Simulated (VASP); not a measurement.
**IrRh3: single point with PBEsol**

IrRh3:

```xyz
4
Lattice="3.7913 0.0000 0.0000 0.0000 3.7913 0.0000 0.0000 0.0000 3.7913" Properties=species:S:1:pos:R:3 pbc="T T T"
Ir    0.0000    0.0000    0.0000
Rh    0.0000    1.8956    1.8956
Rh    1.8956    0.0000    1.8956
Rh    1.8956    1.8956    0.0000
```

```json
{
  "Program": "VASP 6.6.1",
  "Task": "single point",
  "Functional": "PBEsol",
  "Potentials or basis": "VASP PAW PBE potentials, release 64 (Ir, Rh_pv)",
  "Cutoff": "520 eV",
  "k mesh": "12 × 12 × 12",
  "Occupations": "gaussian, width 0.05 eV",
  "Spin": "no spin polarisation"
}
```

- Pressure: 0.2 GPa
- Band gap on the k mesh: zero (bands 27 and 28 overlap by 1.94 eV)

Levels at points of the mesh, in eV from the Fermi level:
```csv
k point,band 25,band 26,band 27,band 28,band 29,band 30
"(0.00, 0.00, 0.00)",0.86,0.86,0.86,1.42,1.42,1.42
"(0.50, 0.00, 0.00)",-1.52,-1.44,-1.30,-0.43,-0.11,0.86
"(0.50, 0.50, 0.00)",-1.97,-1.37,-1.28,-1.08,-1.08,2.77
"(0.50, 0.50, 0.50)",0.42,0.42,0.42,0.47,0.79,0.79
```

Run time: 120 s on 1 thread of Intel(R) Xeon(R) Platinum 8375C CPU @ 2.90GHz (Ice Lake), on a shared host, peak memory 0.26 GiB.

Caveat: the PAW data sets were made with another functional, which shifts forces and pressure a little; spin-orbit coupling is left out, which moves the levels of the heavy elements.
